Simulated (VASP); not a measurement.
A run of VASP 6.6.1 is set up as follows.

Contents of POSCAR:

```
TiTeSe
1.0
    3.6851279116      0.0000000000      0.0000000000
   -1.8425639558      3.1914143876      0.0000000000
    0.0000000000      0.0000000000      6.6347506049
Te Se Ti
1 1 1
Direct
    0.6666666667      0.3333333333      0.2516679400
    0.3333333333      0.6666666667      0.7696176800
    0.0000000000      0.0000000000      0.9787153900
```

File INCAR.step1:

```
  ALGO = Normal
  EDIFF = 1E-8
  EDIFFG = -0.002
  ENCUT = 600
  GGA = PS
  IBRION = 2
  ISIF = 3
  ISMEAR = 0
  KPAR = 4
  LASPH = True
  LCHARG = False
  LREAL = False
  LWAVE = False
  NELM = 60
  NSW = 40
  PREC = Accurate
  SIGMA = 0.02
```

Contents of INCAR.step2:

```
  ALGO = Normal
  EDIFF = 1E-8
  ENCUT = 600
  GGA = PS
  IBRION = 8
  ISIF = 2
  ISMEAR = 0
  KPAR = 4
  LASPH = True
  LCHARG = False
  LEPSILON = True
  LREAL = False
  LWAVE = False
  NELM = 60
  NSW = 1
  PREC = Accurate
  SIGMA = 0.02
```

The input KPOINTS:

```
k-points
0
Gamma
  8 8 4
```

Potentials or basis: VASP PAW PBE potentials, release 64 (Te, Se, Ti_sv).

Launch:

```sh
$ cat potpaw_PBE.64/Te/POTCAR potpaw_PBE.64/Se/POTCAR potpaw_PBE.64/Ti_sv/POTCAR > POTCAR
$ cp INCAR.step1 INCAR
$ mpirun -np 4 vasp_std > vasp.out
$ cp CONTCAR POSCAR
$ cp INCAR.step2 INCAR
$ mpirun -np 4 vasp_std > vasp.out
```

(1) Predict the electronic dielectric tensor (diagonal).

(2) Estimate the Born charges (mean of the diagonal).

(3) Predict the relaxed cell.

(4) Estimate the space group after relaxing (to 0.05 Å).

Answers

(1) 62.61, 62.61, 15.50.

(2) Te -1.70; Se -1.82; Ti +3.52 e.

(3) a = 3.572 Å, b = 3.572 Å, c = 6.327 Å, α = 90.00°, β = 90.00°, γ = 120.00°.

(4) P3m1 (No. 156).

Run time: the PBEsol phonon run behind this took 18 min on 4 MPI ranks of Intel Xeon Platinum 8488C (Sapphire Rapids). The host was shared with other jobs.
